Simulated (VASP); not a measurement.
LiSi, 4 atoms in the cell. The structure is cubic, space group Fd-3m (No. 227). The conventional cell has a = 6.221 Å, b = 6.221 Å, c = 6.221 Å, α = 90.00°, β = 90.00°, γ = 90.00°. Si (site symmetry -43m) is surrounded by 4 Si at 2.69 Å and 4 Li at 2.69 Å. Li (site symmetry -43m) has 4 Si at 2.69 Å and 4 Li at 2.69 Å as nearest neighbours. The cell comes from a database or a generator and needn't be the stable form of this composition.

- Program: VASP 6.6.1
- Task: relaxation of cell and atoms
- Functional: r2SCAN
- Dispersion: rVV10
- Potentials or basis: VASP PAW PBE potentials, release 64 (Si, Li_sv)
- Cutoff: 600 eV
- k mesh: 7 × 7 × 7
- Occupations: gaussian, width 0.05 eV
- Spin: no spin polarisation
- Further INCAR settings: ALGO = Normal; EDIFF = 1e-07; IBRION = 2; EDIFFG = -0.005; NSW = 40; ISIF = 3

Potentials or basis: VASP PAW PBE potentials, release 64 (Si, Li_sv).

Command:

```sh
$ cat potpaw_PBE.64/Si/POTCAR potpaw_PBE.64/Li_sv/POTCAR > POTCAR
$ mpirun -np 1 vasp_std > vasp.out
```

Hardware: 1 thread of Intel(R) Xeon(R) 6975P-C (Granite Rapids), on a shared host.

Task: Estimate the wall time of this run.

Result: It took 9.7 min on 1 thread of Intel(R) Xeon(R) 6975P-C (Granite Rapids), with other jobs on the host, peak memory 0.39 GiB. Counts: scf iterations 94, k points 20, ion steps 4.
